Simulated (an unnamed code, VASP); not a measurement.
## BaS in two plane-wave programs

Wanted: the spread between two codes on one cell, functional and k mesh. The cell is taken from a series of runs on this material, whose earlier steps may have relaxed, scaled, displaced or heated it; both programs get it as it stands.

Method: plane waves, with VASP 6.6.1 beside it; LDA, in the unnamed code.

## 1. Starting point

The structure is cubic, space group Fm-3m (No. 225). Conventional cell: a = 6.272 Å, b = 6.272 Å, c = 6.272 Å, α = 90.00°, β = 90.00°, γ = 90.00°. Nearest to Ba lie 6 S at 3.14 Å. S has 6 Ba at 3.14 Å nearest. Farther neighbours and most contacts between anions are not listed.

Coordinates:

```xyz
2
Lattice="0.0000 3.1358 3.1358 3.1358 0.0000 3.1358 3.1358 3.1358 0.0000" Properties=species:S:1:pos:R:3 pbc="T T T"
Ba    0.0000    0.0000    0.0000
S     3.1358    3.1358    3.1358
```

## 2. VASP: zone-centre phonons, LDA

Second derivatives magnify differences that forces hide, and they need a tight electronic threshold.

Lines of VASP's logs that name or quote its potential files are left out.

Contents of INCAR:

```
SYSTEM = BaS
PREC = Accurate
ENCUT = 500
EDIFF = 1E-08
NELM = 120
ISMEAR = 0
SIGMA = 0.01
LREAL = .FALSE.
ALGO = Normal
GGA = PW92
NBANDS = 14
LORBIT = 11
LWAVE = .FALSE.
LCHARG = .FALSE.
ISIF = 2
IBRION = 8
LEPSILON = .TRUE.
LASPH = .TRUE.
GGA_COMPAT = .FALSE.
EFERMI = MIDGAP
KPAR = 2
```

Contents of POSCAR:

```
BaS
1.0
    0.0000000000      3.1357693427      3.1357693427
    3.1357693427      0.0000000000      3.1357693427
    3.1357693427      3.1357693427      0.0000000000
Ba S
1 1
Direct
    0.0000000000      0.0000000000      0.0000000000
    0.5000000000      0.5000000000      0.5000000000
```

Contents of KPOINTS:

```
Automatic mesh
0
Gamma
8 8 8
0 0 0
```

The projector-augmented-wave data sets are Ba_sv and S (LDA family, release 64).

Command:

```sh
$ mpirun -np 2 vasp_std
```

Numbers of over 12 decimals in the logs are rounded to 6 here.

The log of the run:

```text
[banner, memory and clock lines left out]
running    2 mpi-ranks, on    1 nodes
 distrk:  each k-point on    1 cores,    2 groups
 distr:  one band on    1 cores,    1 groups

 POSCAR found type information on POSCAR BaS
 POSCAR found :  2 types and       2 ions
|                                                                             |
|               ----> ADVICE to this user running VASP <----                  |
|                                                                             |
|     You enforced a specific xc type in the INCAR file but a different       |
|     [... a line on the potential file left out ...]
|     I HOPE YOU KNOW WHAT YOU ARE DOING!                                     |
|                                                                             |

 LDA part: xc-table for (Slater(with rela. corr.)+PW92), standard interpolation
 POSCAR, INCAR and KPOINTS ok, starting setup
 FFT: planning ... GRIDC
 FFT: planning ... GRID_SOFT
 FFT: planning ... GRID
 WAVECAR not read
 entering main loop
       N       E                     dE             d eps       ncg     rms          rms(c)
DAV:   1     0.793482860923E+02    0.79348E+02   -0.67765E+03   812   0.973E+02
DAV:   2    -0.692306835589E+01   -0.86271E+02   -0.78989E+02  1084   0.173E+02
DAV:   3    -0.115651602354E+02   -0.46421E+01   -0.45976E+01  1068   0.424E+01
DAV:   4    -0.116813675206E+02   -0.11621E+00   -0.11615E+00  1104   0.670E+00
DAV:   5    -0.116837351907E+02   -0.23677E-02   -0.23676E-02  1136   0.774E-01    0.524E+00
DAV:   6    -0.111934793746E+02    0.49026E+00   -0.76070E-01   974   0.516E+00    0.367E+00
DAV:   7    -0.111701518311E+02    0.23328E-01   -0.15939E-01  1042   0.218E+00    0.202E+00
DAV:   8    -0.111657712725E+02    0.43806E-02   -0.20564E-02   944   0.872E-01    0.178E-01
DAV:   9    -0.111647995550E+02    0.97172E-03   -0.31981E-03   986   0.354E-01    0.125E-01
DAV:  10    -0.111649569864E+02   -0.15743E-03   -0.28181E-04   896   0.125E-01    0.325E-02
DAV:  11    -0.111649338291E+02    0.23157E-04   -0.75483E-05   998   0.534E-02    0.136E-02
DAV:  12    -0.111649346628E+02   -0.83367E-06   -0.69512E-06   916   0.157E-02    0.107E-02
DAV:  13    -0.111649347145E+02   -0.51698E-07   -0.62121E-07  1004   0.548E-03    0.844E-04
DAV:  14    -0.111649346804E+02    0.34135E-07   -0.10250E-07   932   0.241E-03    0.630E-04
DAV:  15    -0.111649346807E+02   -0.34811E-09   -0.90093E-09   634   0.637E-04
   1 F= -.11164935E+02 E0= -.11164935E+02  d E =0.000000E+00
 Linear response reoptimize wavefunctions to high precision
DAV:   1    -0.111649346808E+02   -0.97998E-10   -0.13049E-09   726   0.207E-04
DAV:   2    -0.111649346808E+02   -0.90949E-12   -0.10059E-10   496   0.543E-05
 Linear response G [H, r] |phi>, progress :
  Direction:   1
       N       E                     dE             d eps       ncg     rms
RMM:   1    -0.612086209234E+02   -0.61209E+02    0.33721E+02  1848   0.864E+01
RMM:   2    -0.641577023036E+02   -0.29491E+01   -0.12620E+01  1509   0.157E+01
RMM:   3    -0.645118794962E+02   -0.35418E+00   -0.25448E+00  1700   0.473E+00
RMM:   4    -0.645453118993E+02   -0.33432E-01   -0.23183E-01  1762   0.125E+00
RMM:   5    -0.645487994499E+02   -0.34876E-02   -0.16628E-02  1788   0.358E-01
RMM:   6    -0.645493065840E+02   -0.50713E-03   -0.67386E-04  1816   0.102E-01
RMM:   7    -0.645493911644E+02   -0.84580E-04   -0.54935E-04  1846   0.346E-02
RMM:   8    -0.645493972027E+02   -0.60382E-05    0.87475E-04  1796   0.115E-02
RMM:   9    -0.645493984537E+02   -0.12511E-05   -0.90837E-05  1747   0.398E-03
RMM:  10    -0.645493980875E+02    0.36624E-06    0.58124E-05  1690   0.138E-03
RMM:  11    -0.645493983484E+02   -0.26091E-06    0.15507E-05  1584   0.524E-04
RMM:  12    -0.645493983649E+02   -0.16458E-07    0.42833E-05  1341   0.224E-04
RMM:  13    -0.645493984503E+02   -0.85431E-07    0.13866E-05  1093   0.129E-04
RMM:  14    -0.645493987952E+02   -0.34490E-06   -0.55484E-06   943   0.907E-05
RMM:  15    -0.645493987652E+02    0.29972E-07   -0.39902E-07   865   0.812E-05
RMM:  16    -0.645493987594E+02    0.58473E-08    0.13660E-07   812   0.788E-05
RMM:  17    -0.645493987534E+02    0.59626E-08    0.15710E-06   776   0.782E-05
RMM:  18    -0.645493987598E+02   -0.64137E-08    0.78316E-07   721   0.782E-05
 Linear response G [H, r] |phi>, progress :
  Direction:   2
       N       E                     dE             d eps       ncg     rms
RMM:   1    -0.498786589416E+02   -0.49879E+02    0.44915E+02  1822   0.889E+01
RMM:   2    -0.536785193226E+02   -0.37999E+01   -0.96813E+00  1496   0.157E+01
RMM:   3    -0.539399631208E+02   -0.26144E+00   -0.16003E+00  1699   0.439E+00
RMM:   4    -0.539631080003E+02   -0.23145E-01   -0.12182E-01  1767   0.111E+00
RMM:   5    -0.539658078142E+02   -0.26998E-02   -0.89665E-03  1800   0.311E-01
[...]
RMM:   8    -0.764985480814E+00   -0.15501E-07   -0.35379E-06  1797   0.655E-04
RMM:   9    -0.764985483846E+00   -0.30318E-08   -0.10733E-05  1672   0.212E-04
RMM:  10    -0.764985471779E+00    0.12066E-07    0.82782E-07  1288   0.786E-05
RMM:  11    -0.764985463787E+00    0.79926E-08   -0.19487E-06   953   0.482E-05
RMM:  12    -0.764985471336E+00   -0.75494E-08    0.15106E-07   796   0.417E-05
RMM:  13    -0.764985466191E+00    0.51448E-08    0.14338E-09   733   0.413E-05
[...]
change of polarisation eV/A/(eV/A) component  1 :     1.460     0.197     0.052
 dielectric tensor                  component  1 :     5.283     0.578     0.153
 Linear response to external field, progress :
  Direction:   2
       N       E                     dE             d eps       ncg     rms          rms(c)
RMM:   1    -0.797866454217E+00   -0.79787E+00   -0.33885E+00  3660   0.363E+00
RMM:   2    -0.828241218324E+00   -0.30375E-01   -0.77372E-02  3351   0.827E-01    0.159E+00
RMM:   3    -0.755517933377E+00    0.72723E-01   -0.11348E-01  2988   0.139E+00    0.787E-01
RMM:   4    -0.767641924586E+00   -0.12124E-01   -0.64194E-02  3059   0.104E+00    0.251E-01
RMM:   5    -0.783292043600E+00   -0.15650E-01   -0.30949E-03  3100   0.292E-01    0.513E-02
RMM:   6    -0.784791364045E+00   -0.14993E-02   -0.69596E-04  3338   0.964E-02    0.263E-02
RMM:   7    -0.785099598429E+00   -0.30823E-03   -0.17775E-04  3232   0.408E-02    0.539E-03
RMM:   8    -0.785252531175E+00   -0.15293E-03   -0.10241E-04  3482   0.107E-02    0.237E-03
RMM:   9    -0.785273004654E+00   -0.20473E-04   -0.27609E-05  3686   0.273E-03    0.122E-03
RMM:  10    -0.785279221850E+00   -0.62172E-05   -0.90133E-06  3563   0.984E-04    0.418E-04
RMM:  11    -0.785278936053E+00    0.28580E-06   -0.33374E-06  3578   0.467E-04    0.515E-05
RMM:  12    -0.785279132910E+00   -0.19686E-06   -0.15455E-06  3270   0.144E-04    0.170E-05
RMM:  13    -0.785279264908E+00   -0.13200E-06   -0.37040E-07  2146   0.579E-05    0.117E-05
RMM:  14    -0.785278985730E+00    0.27918E-06   -0.19881E-07  1502   0.420E-05    0.194E-06
 change of polarisation eV/A/(eV/A) component  2 :     0.173     1.460    -0.006
 dielectric tensor                  component  2 :     0.506     5.283    -0.017
 Linear response to external field, progress :
  Direction:   3
       N       E                     dE             d eps       ncg     rms          rms(c)
RMM:   1    -0.797867735696E+00   -0.79787E+00   -0.33885E+00  3653   0.363E+00
RMM:   2    -0.828240392948E+00   -0.30373E-01   -0.77328E-02  3347   0.827E-01    0.159E+00
RMM:   3    -0.755518328368E+00    0.72722E-01   -0.11348E-01  2984   0.139E+00    0.787E-01
RMM:   4    -0.767642081659E+00   -0.12124E-01   -0.64191E-02  3052   0.104E+00    0.251E-01
RMM:   5    -0.783291462887E+00   -0.15649E-01   -0.30943E-03  3099   0.292E-01    0.513E-02
RMM:   6    -0.784792125642E+00   -0.15007E-02   -0.69745E-04  3333   0.964E-02    0.264E-02
RMM:   7    -0.785099676434E+00   -0.30755E-03   -0.12396E-04  3227   0.408E-02    0.540E-03
RMM:   8    -0.785252967880E+00   -0.15329E-03   -0.11346E-04  3483   0.106E-02    0.245E-03
RMM:   9    -0.785272837188E+00   -0.19869E-04   -0.30198E-05  3689   0.272E-03    0.125E-03
RMM:  10    -0.785279324094E+00   -0.64869E-05   -0.54822E-06  3560   0.986E-04    0.415E-04
RMM:  11    -0.785278923147E+00    0.40095E-06   -0.45240E-06  3563   0.461E-04    0.475E-05
RMM:  12    -0.785279150648E+00   -0.22750E-06   -0.84327E-07  3272   0.144E-04    0.158E-05
RMM:  13    -0.785279253232E+00   -0.10258E-06   -0.43046E-07  2094   0.558E-05    0.113E-05
RMM:  14    -0.785278983916E+00    0.26932E-06   -0.10135E-07  1481   0.411E-05    0.195E-06
 change of polarisation eV/A/(eV/A) component  3 :     0.019     0.139     1.460
 dielectric tensor                  component  3 :     0.056     0.406     5.283
 Linear response DOF=           2
 Linear response progress:
  Degree of freedom:   1/  2
       N       E                     dE             d eps       ncg     rms          rms(c)
RMM:   1    -0.188959209674E+00   -0.18896E+00    0.20821E-01  2906   0.270E+00
RMM:   2    -0.196091468477E+00   -0.71323E-02   -0.23453E-02  2986   0.631E-01    0.867E-02
RMM:   3    -0.196963548166E+00   -0.87208E-03   -0.17528E-03  3484   0.185E-01    0.620E-02
RMM:   4    -0.197259841215E+00   -0.29629E-03   -0.15679E-04  3111   0.736E-02    0.153E-02
RMM:   5    -0.197373738058E+00   -0.11390E-03   -0.12385E-05  3399   0.190E-02    0.696E-03
RMM:   6    -0.197458308957E+00   -0.84571E-04   -0.16612E-06  3198   0.804E-03    0.113E-03
RMM:   7    -0.197453027686E+00    0.52813E-05   -0.16623E-07  3470   0.226E-03    0.758E-04
RMM:   8    -0.197459755291E+00   -0.67276E-05    0.42202E-08  3367   0.856E-04    0.128E-04
RMM:   9    -0.197459828545E+00   -0.73254E-07   -0.23107E-08  3580   0.264E-04    0.377E-05
RMM:  10    -0.197459899557E+00   -0.71012E-07    0.50811E-08  3756   0.698E-05    0.160E-05
RMM:  11    -0.197459949538E+00   -0.49981E-07    0.12645E-08  3709   0.267E-05    0.485E-06
RMM:  12    -0.197459944260E+00    0.52781E-08    0.47222E-09  3719   0.107E-05    0.736E-07
 first order change of Fermi-energy  -0.21884E-03
 force on displaced ion       1 direction 1 :  -2.406   0.000   0.000
 Born effective charge ion    1 direction 1 :   2.650   0.000   0.000
 Linear response progress:
  Degree of freedom:   2/  2
       N       E                     dE             d eps       ncg     rms          rms(c)
RMM:   1    -0.111554060736E+00   -0.11155E+00   -0.39738E-03  3722   0.170E+00
RMM:   2    -0.109558896841E+00    0.19952E-02   -0.29896E-03  2762   0.284E-01    0.864E-02
RMM:   3    -0.110072825259E+00   -0.51393E-03   -0.41566E-04  2683   0.834E-02    0.395E-02
RMM:   4    -0.110602616521E+00   -0.52979E-03   -0.19452E-04  2766   0.521E-02    0.165E-02
RMM:   5    -0.110604288357E+00   -0.16718E-05   -0.22158E-05  3109   0.204E-02    0.739E-03
RMM:   6    -0.110608129749E+00   -0.38414E-05   -0.21969E-06  3467   0.417E-03    0.611E-03
RMM:   7    -0.110616941251E+00   -0.88115E-05    0.15763E-06  3189   0.221E-03    0.352E-03
RMM:   8    -0.110618694929E+00   -0.17537E-05    0.96892E-06  3278   0.922E-04    0.152E-03
RMM:   9    -0.110620696682E+00   -0.20018E-05    0.80772E-06  3359   0.345E-04    0.720E-04
RMM:  10    -0.110620805782E+00   -0.10910E-06    0.56150E-06  3517   0.137E-04    0.380E-04
RMM:  11    -0.110620985547E+00   -0.17976E-06    0.13270E-06  3438   0.628E-05    0.156E-04
RMM:  12    -0.110621125288E+00   -0.13974E-06    0.73112E-07  3310   0.375E-05    0.440E-05
RMM:  13    -0.110621155748E+00   -0.30460E-07    0.58166E-07  3524   0.130E-05    0.180E-05
RMM:  14    -0.110621156122E+00   -0.37413E-09    0.86631E-08  3423   0.551E-06    0.196E-06
 first order change of Fermi-energy   0.95377E-05
 force on displaced ion       2 direction 1 :  -2.403   0.000   0.000
 Born effective charge ion    2 direction 1 :  -2.652   0.000   0.000
 Born effective charges drift removed
 Linear response finished
```

OUTCAR, selected parts (step 2):

```text
ion  position               nearest neighbor table
   1  0.000  0.000  0.000-   2 3.14   2 3.14   2 3.14   2 3.14   2 3.14   2 3.14
   2  0.500  0.500  0.500-   1 3.14   1 3.14   1 3.14   1 3.14   1 3.14   1 3.14

  LATTYP: Found a face centered cubic cell.
 ALAT       =     6.2715386854

 Subroutine GETGRP returns: Found 48 space group operations
 (whereof 48 operations were pure point group operations)

The static configuration has the point symmetry O_h .

 Found     29 irreducible k-points:

   k-points           NKPTS =     29   k-points in BZ     NKDIM =     29   number of bands    NBANDS=     14

   dimension x,y,z NGX =    32 NGY =   32 NGZ =   32
   dimension x,y,z NGXF=    64 NGYF=   64 NGZF=   64

   ENCUT  =  500.0 eV  36.75 Ry    6.06 a.u.   8.09  8.09  8.09*2*pi/ulx,y,z

   NELECT =      16.0000    total number of electrons

 k-points in reciprocal lattice and weights: Automatic mesh
   0.00000000  0.00000000  0.00000000       0.002
   0.12500000  0.00000000  0.00000000       0.016
   0.25000000  0.00000000  0.00000000       0.016
   0.37500000  0.00000000  0.00000000       0.016
   0.50000000  0.00000000  0.00000000       0.008
   0.12500000  0.12500000  0.00000000       0.012
   0.25000000  0.12500000  0.00000000       0.047
   0.37500000  0.12500000  0.00000000       0.047
   0.50000000  0.12500000  0.00000000       0.047
[...]
-0.37500000  0.50000000  0.12500000       0.023
  -0.25000000  0.50000000  0.25000000       0.012

 average (electrostatic) potential at core
       1 -35.5726       2 -88.0770

  Total        0.2931510      0.2931510      0.2931510      0.0000000     -0.0000000      0.0000000
  in kB        7.6162225      7.6162225      7.6162225      0.0000000     -0.0000000      0.0000000
  external PRESSURE =       7.6162225 kB  Pullay stress =       0.0000000 kB

  energy-cutoff  :      500.00
  volume of cell :       61.67
      direct lattice vectors                 reciprocal lattice vectors
     0.000000000  3.135769343  3.135769343    -0.159450503  0.159450503  0.159450503
     3.135769343  0.000000000  3.135769343     0.159450503 -0.159450503  0.159450503
     3.135769343  3.135769343  0.000000000     0.159450503  0.159450503 -0.159450503

 POSITION                                       TOTAL-FORCE (eV/Angst)
 -----------------------------------------------------------------------------------
      0.00000      0.00000      0.00000        -0.000000      0.000000      0.000000
      3.13577      3.13577      3.13577         0.000000      0.000000      0.000000
 -----------------------------------------------------------------------------------
    total drift:                                0.000000     -0.000000     -0.000000

 MACROSCOPIC STATIC DIELECTRIC TENSOR (including local field effects in DFT)
 ------------------------------------------------------
           5.283232     0.000000    -0.000000
           0.000000     5.283232     0.000000
          -0.000000     0.000000     5.283232
 ------------------------------------------------------

 PIEZOELECTRIC TENSOR (including local field effects)  for field in x, y, z        (C/m^2)
          XX          YY          ZZ          XY          YZ          ZX
  --------------------------------------------------------------------------------
  x     0.00000     0.00000     0.00000     0.00000     0.00000     0.00000
  y     0.00000     0.00000     0.00000     0.00000     0.00000     0.00000
  z     0.00000     0.00000     0.00000     0.00000     0.00000     0.00000

 BORN EFFECTIVE CHARGES (including local field effects) (in |e|, cummulative output)
 ---------------------------------------------------------------------------------
 ion    1
    1     2.65084     0.00000     0.00000
    2    -0.00000     2.65084     0.00000
    3     0.00000     0.00000     2.65084
 ion    2
    1    -2.65084    -0.00000     0.00000
    2     0.00000    -2.65084     0.00000
    3     0.00000     0.00000    -2.65084

 Eigenvectors and eigenvalues of the dynamical matrix
 ----------------------------------------------------

   1 f  =    4.753528 THz    29.867300 2PiTHz  158.560642 cm-1    19.659005 meV
             X         Y         Z           dx          dy          dz
      0.000000  0.000000  0.000000    -0.435347    0.000000    0.000000
      3.135769  3.135769  3.135769     0.900263    0.000000    0.000000

   2 f  =    4.753528 THz    29.867300 2PiTHz  158.560642 cm-1    19.659005 meV
             X         Y         Z           dx          dy          dz
      0.000000  0.000000  0.000000     0.000000    0.435347    0.000000
      3.135769  3.135769  3.135769     0.000000   -0.900263    0.000000

   3 f  =    4.753528 THz    29.867300 2PiTHz  158.560642 cm-1    19.659005 meV
             X         Y         Z           dx          dy          dz
      0.000000  0.000000  0.000000     0.000000    0.000000   -0.435347
      3.135769  3.135769  3.135769     0.000000    0.000000    0.900263

   4 f/i=    0.001383 THz     0.008687 2PiTHz    0.046115 cm-1     0.005718 meV
             X         Y         Z           dx          dy          dz
      0.000000  0.000000  0.000000     0.000000   -0.900263    0.000000
      3.135769  3.135769  3.135769     0.000000   -0.435347    0.000000

   5 f/i=    0.001383 THz     0.008687 2PiTHz    0.046115 cm-1     0.005718 meV
             X         Y         Z           dx          dy          dz
      0.000000  0.000000  0.000000     0.000000    0.000000    0.900263
      3.135769  3.135769  3.135769     0.000000    0.000000    0.435347

   6 f/i=    0.001383 THz     0.008687 2PiTHz    0.046115 cm-1     0.005718 meV
             X         Y         Z           dx          dy          dz
      0.000000  0.000000  0.000000    -0.900263    0.000000    0.000000
      3.135769  3.135769  3.135769    -0.435347    0.000000    0.000000

 MACROSCOPIC STATIC DIELECTRIC TENSOR IONIC CONTRIBUTION
 ------------------------------------------------------
           8.574989     0.000000     0.000000
           0.000000     8.574989     0.000000
           0.000000     0.000000     8.574989
 ------------------------------------------------------

 ELASTIC MODULI CONTR FROM IONIC RELAXATION (kBar)
 Direction    XX          YY          ZZ          XY          YZ          ZX
 --------------------------------------------------------------------------------
 XX           0.0000      0.0000      0.0000      0.0000      0.0000      0.0000
 YY           0.0000      0.0000      0.0000      0.0000      0.0000      0.0000
 ZZ           0.0000      0.0000      0.0000      0.0000      0.0000      0.0000
 XY           0.0000      0.0000      0.0000      0.0000      0.0000      0.0000
 YZ           0.0000      0.0000      0.0000      0.0000      0.0000      0.0000
 ZX           0.0000      0.0000      0.0000      0.0000      0.0000      0.0000
 --------------------------------------------------------------------------------

 PIEZOELECTRIC TENSOR IONIC CONTR  for field in x, y, z        (C/m^2)
          XX          YY          ZZ          XY          YZ          ZX
  --------------------------------------------------------------------------------
  x     0.00000     0.00000     0.00000     0.00000     0.00000     0.00000
  y     0.00000     0.00000     0.00000     0.00000     0.00000     0.00000
  z     0.00000     0.00000     0.00000     0.00000     0.00000     0.00000
```

The dielectric response converges more slowly with the mesh than energies do, so tensor and charges may still move on a finer one. Harder data sets than Ba_sv exist (the GW ones), and pressures, volumes and forces can shift noticeably with them.

(Continued in part 2 of 2.)

[Lines on the potential files, build, host, timing and source positions are cut from VASP's logs without a mark.]

[Logs are printed without paths, hosts, clocks, repeated set-up lines and the standing remarks that a program may print on its own settings, such as how far it seeks lower states.]

[Hosts, paths, dates, database ids (printed as entryN), source tags and the programs' standing remarks are cut or masked in the printed files.]

[VASP runs that did not converge can be left out without a line of their own.]
